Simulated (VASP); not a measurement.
# YB (Cmcm) in VASP: single point with PBE

Aim: the single point of YB with PBE.

All numbers are computed with VASP 6.6.1; they aren't measurements. Logs are shortened: lines on timing, memory, paths and dates and some standing lists are left out, and cuts for length are marked.

## Step 1: The cell of the first run

It takes space group Cmcm (No. 63, orthorhombic). The conventional cell has a = 4.042 Å, b = 10.449 Å, c = 3.962 Å, α = 90.00°, β = 90.00°, γ = 90.00°. Y (site symmetry m2m) has 5 B at 2.72 to 2.88 Å as nearest neighbours. B (site symmetry m2m) is surrounded by 5 Y at 2.72 to 2.88 Å and 2 B at 2.78 Å.

## Step 2: Single point, PBE (Ga replaced by B, lengths x 0.927, strained and moved within the space group)

INCAR

```
SYSTEM = YB
PREC = Accurate ; ENCUT = 520
EDIFF = 1E-6 ; ISMEAR = 0
SIGMA = 0.1 ; LREAL = .False.
LASPH = .True. ; NELM = 100
ALGO = Normal ; ISIF = 2
LWAVE = .False. ; LCHARG = .True.
GGA = PE ; LELF = .True.
LVHAR = .True. ; NBANDS = 22
```

KPOINTS

```
Automatic mesh
0
Gamma
  6 6 4
  0 0 0
```

POSCAR

```
YB
1.0
    2.0211068184     -5.2247052750      0.0000000000
    2.0211068184      5.2247052750      0.0000000000
    0.0000000000      0.0000000000      3.9615960873
Y B
2 2
Direct
    0.8540486649      0.1459513351      0.7500000000
    0.1459513351      0.8540486649      0.2500000000
    0.5933128365      0.4066871635      0.7500000000
    0.4066871635      0.5933128365      0.2500000000
```

Potentials or basis: VASP PAW PBE potentials, release 64 (Y_sv, B).

Started as:

```bash
> cat potpaw_PBE.64/Y_sv/POTCAR potpaw_PBE.64/B/POTCAR > POTCAR
> mpirun -np 1 vasp_std > vasp.out
```

OUTCAR:

```text
SYSTEM = YB
   PREC = Accurate
   ENCUT = 520
   EDIFF = 1E-6
   ISMEAR = 0
   LREAL = .False.
   LASPH = .True.
   NELM = 100
   ISIF = 2
   GGA = PE

 ion  position               nearest neighbor table
   1  0.854  0.146  0.750-   3 2.72   4 2.88   4 2.88   4 2.88   4 2.88   3 3.21   3 3.21   2 3.57
                             2 3.57   2 3.57   2 3.57   2 3.64   2 3.64
   2  0.146  0.854  0.250-   4 2.72   3 2.88   3 2.88   3 2.88   3 2.88   4 3.21   4 3.21   1 3.57
                             1 3.57   1 3.57   1 3.57   1 3.64   1 3.64
   3  0.593  0.407  0.750-   1 2.72   2 2.88   2 2.88   2 2.88   2 2.88   1 3.21   1 3.21
   4  0.407  0.593  0.250-   2 2.72   1 2.88   1 2.88   1 2.88   1 2.88   2 3.21   2 3.21

  LATTYP: Found a base centered orthorhombic cell.
 ALAT       =     4.0422136368
 B/A-ratio  =     2.5850713220
 C/A-ratio  =     0.9800560889

  Lattice vectors:

 A1 = (   2.0211068184,  -5.2247052750,   0.0000000000)
 A2 = (   2.0211068184,   5.2247052750,   0.0000000000)
 A3 = (   0.0000000000,   0.0000000000,   3.9615960873)

Analysis of symmetry for initial positions (statically):
=====================================================================
 Subroutine PRICEL returns:
 Original cell was already a primitive cell.

 Routine SETGRP: Setting up the symmetry group for a
 base centered orthorhombic supercell.

 Subroutine GETGRP returns: Found  8 space group operations
 (whereof  4 operations were pure point group operations)
 out of a pool of  8 trial point group operations.

The static configuration has the point symmetry C_2h.
 The point group associated with its full space group is D_2h.

Analysis of symmetry for dynamics (positions and initial velocities):
=====================================================================
 Subroutine PRICEL returns:
 Original cell was already a primitive cell.

 Routine SETGRP: Setting up the symmetry group for a
 base centered orthorhombic supercell.

 Subroutine GETGRP returns: Found  8 space group operations
 (whereof  4 operations were pure point group operations)
 out of a pool of  8 trial point group operations.

The dynamic configuration has the point symmetry C_2h.
 The point group associated with its full space group is D_2h.

 Subroutine INISYM returns: Found  8 space group operations
 (whereof  4 operations are pure point group operations),
 and found     1 'primitive' translations

----------------------------------------------------------------------------------------

                                     Primitive cell
[... 92 lines left out ...]
   LASPH  =      T    aspherical Exc in radial PAW
   ENCUT  =  520.0 eV  38.22 Ry    6.18 a.u.  10.42 10.42  7.37*2*pi/ulx,y,z
   NELM   =    100;   NELMIN=  2; NELMDL= -5     # of ELM steps
   EDIFF  = 0.1E-05   stopping-criterion for ELM
   LREAL  =      F    real-space projection
   EDIFFG = 0.1E-04   stopping-criterion for IOM
   NSW    =      0    number of steps for IOM
   IBRION =     -1    ionic relax: 0-MD 1-quasi-New 2-CG
   NFREE  =      0    steps in history (QN), initial steepest desc. (CG)
   ISIF   =      2    stress and relaxation
   ISYM   =      2    0-nonsym 1-usesym 2-fastsym
   POTIM  = 0.5000    time-step for ionic-motion
   TEBEG  =    0.0;   TEEND  =   0.0 temperature during run
   PSTRESS=    0.0 pullay stress
   NELECT =      28.0000    total number of electrons
   NUPDOWN=      -1.0000    fix difference up-down
   EMIN   =  10.00;   EMAX   =-10.00  energy-range for DOS
   EFERMI =   0.00;   METHOD = LEGACY
   ISMEAR =     0;   SIGMA  =   0.10  broadening in eV -4-tet -1-fermi 0-gaus
   EFERMI_NEDOS =   21; number of points for ismear=-14 and -15
   IALGO  =     38    algorithm
   IMIX   =      4    mixing-type and parameters
     AMIX     =   0.40;   BMIX     =  1.00
     AMIX_MAG =   1.60;   BMIX_MAG =  1.00
  volume/ion in A,a.u.               =      20.92       141.15
  Fermi-wavevector in a.u.,A,eV,Ry     =   1.136607  2.147876 17.577041  1.291876
  Thomas-Fermi vector in A             =   2.273312
   LORBIT       =      0    0 simple, 1 ext, 2 COOP (PROOUT), +10 PAW based schemes
   GGA     = PE    functional components
   LHFCALC =     F    Hartree Fock is set to
   AEXX    =    0.0000 exact exchange contribution
   IVDW    =     0    specifies the selected vdW correction
   LEPSILON=     F    determine dielectric tensor
   LRPA    =     F    only Hartree local field effects (RPA)
 non-spin polarized calculation
 Gauss-broadening in eV      SIGMA  =   0.10
  energy-cutoff  :      520.00
  volume of cell :       83.67
 maximum number of plane-waves:      2279
 NGX is ok and might be reduce to    42
   NGX = 21   NGY = 21   NGZ = 15

 number of electron      28.0000001 magnetization

 Free energy of the ion-electron system (eV)
  ---------------------------------------------------
  ext. energy  EPLUGINS =         0.00000000
  ---------------------------------------------------
  free energy    TOTEN  =       -25.09934216 eV

  energy without entropy =      -25.08291776  energy(sigma->0) =      -25.09112996

 E-fermi :   2.8516     XC(G=0):  -9.8530

 val. band max:        2.8488942196   @ k =   0.3333  -0.0000   0.5000
 cond. band min:       2.8760322511   @ k =   0.1667   0.1667   0.5000
 fundamental gap:      0.0271380315
 Fermi energy:         2.8516247217

 k-point     1 :       0.0000    0.0000    0.0000
  band No.  band energies     occupation
      1     -39.4543      2.00000
      2     -39.3902      2.00000
      3     -19.6449      2.00000
      4     -19.4142      2.00000
      5     -19.4043      2.00000
      6     -19.2889      2.00000
[... 589 lines left out ...]
     21       6.7664      0.00000
     22       7.1761      0.00000

 [... further k-points ...]
[... 5 lines left out ...]
  --------------------------------------------------------------------------------------
  -------------------------------------------------------------------------------------
  Total       -5.8613120     -6.8219630     -6.5878684      0.0000000      0.0000000      0.0000000
  in kB     -112.2416823   -130.6377487   -126.1549340      0.0000000      0.0000000      0.0000000
  external PRESSURE =    -123.0114550 kB  Pullay stress =       0.0000000 kB

 VOLUME and BASIS-vectors are now :
 -----------------------------------------------------------------------------
  energy-cutoff  :      520.00
  volume of cell :       83.67
      direct lattice vectors                 reciprocal lattice vectors
     2.021106818 -5.224705275  0.000000000     0.247389201 -0.095699178  0.000000000
     2.021106818  5.224705275  0.000000000     0.247389201  0.095699178  0.000000000
     0.000000000  0.000000000  3.961596087     0.000000000  0.000000000  0.252423513

 POSITION                                       TOTAL-FORCE (eV/Angst)
 -----------------------------------------------------------------------------------
      2.02111     -3.69960      2.97120         0.000000     -1.001728      0.000000
      2.02111      3.69960      0.99040         0.000000      1.001728     -0.000000
      2.02111     -0.97506      2.97120         0.000000      0.922987     -0.000000
      2.02111      0.97506      0.99040         0.000000     -0.922987     -0.000000
 -----------------------------------------------------------------------------------
    total drift:                                0.000000     -0.000000     -0.000000

  FREE ENERGIE OF THE ION-ELECTRON SYSTEM (eV)
  ---------------------------------------------------
  free  energy   TOTEN  =       -25.0993421614 eV

  energy  without entropy=      -25.0829177631  energy(sigma->0) =      -25.09112996
```

stdout:

```text
POSCAR found type information on POSCAR Y B
 POSCAR found :  2 types and       4 ions
 scaLAPACK will be used
 LDA part: xc-table for (Slater+PW92), standard interpolation
 POSCAR, INCAR and KPOINTS ok, starting setup
 FFT: planning ... GRIDC
 FFT: planning ... GRID_SOFT
 FFT: planning ... GRID
 WAVECAR not read
 entering main loop
```

Wall time 51 s (1 thread of Intel Xeon 6975P-C (Granite Rapids), shared host); peak memory 0.26 GiB.

What came out:

- Free energy: -25.0993 eV
- Pressure: -12.3 GPa
- Largest force: 1.002 eV/Å
- Band gap on the k mesh: none (metal or under the smearing width)

Forces on the atoms (eV/Å):
```
Y    0.000 -1.002  0.000
Y    0.000  1.002  0.000
B    0.000  0.923  0.000
B    0.000 -0.923  0.000
```

Caveat: the k mesh is coarse (spacing up to 0.40 Å⁻¹), so the values aren't converged; forces of over 1 eV/Å show positions far from the minimum, so gaps and moduli don't describe the material at rest.
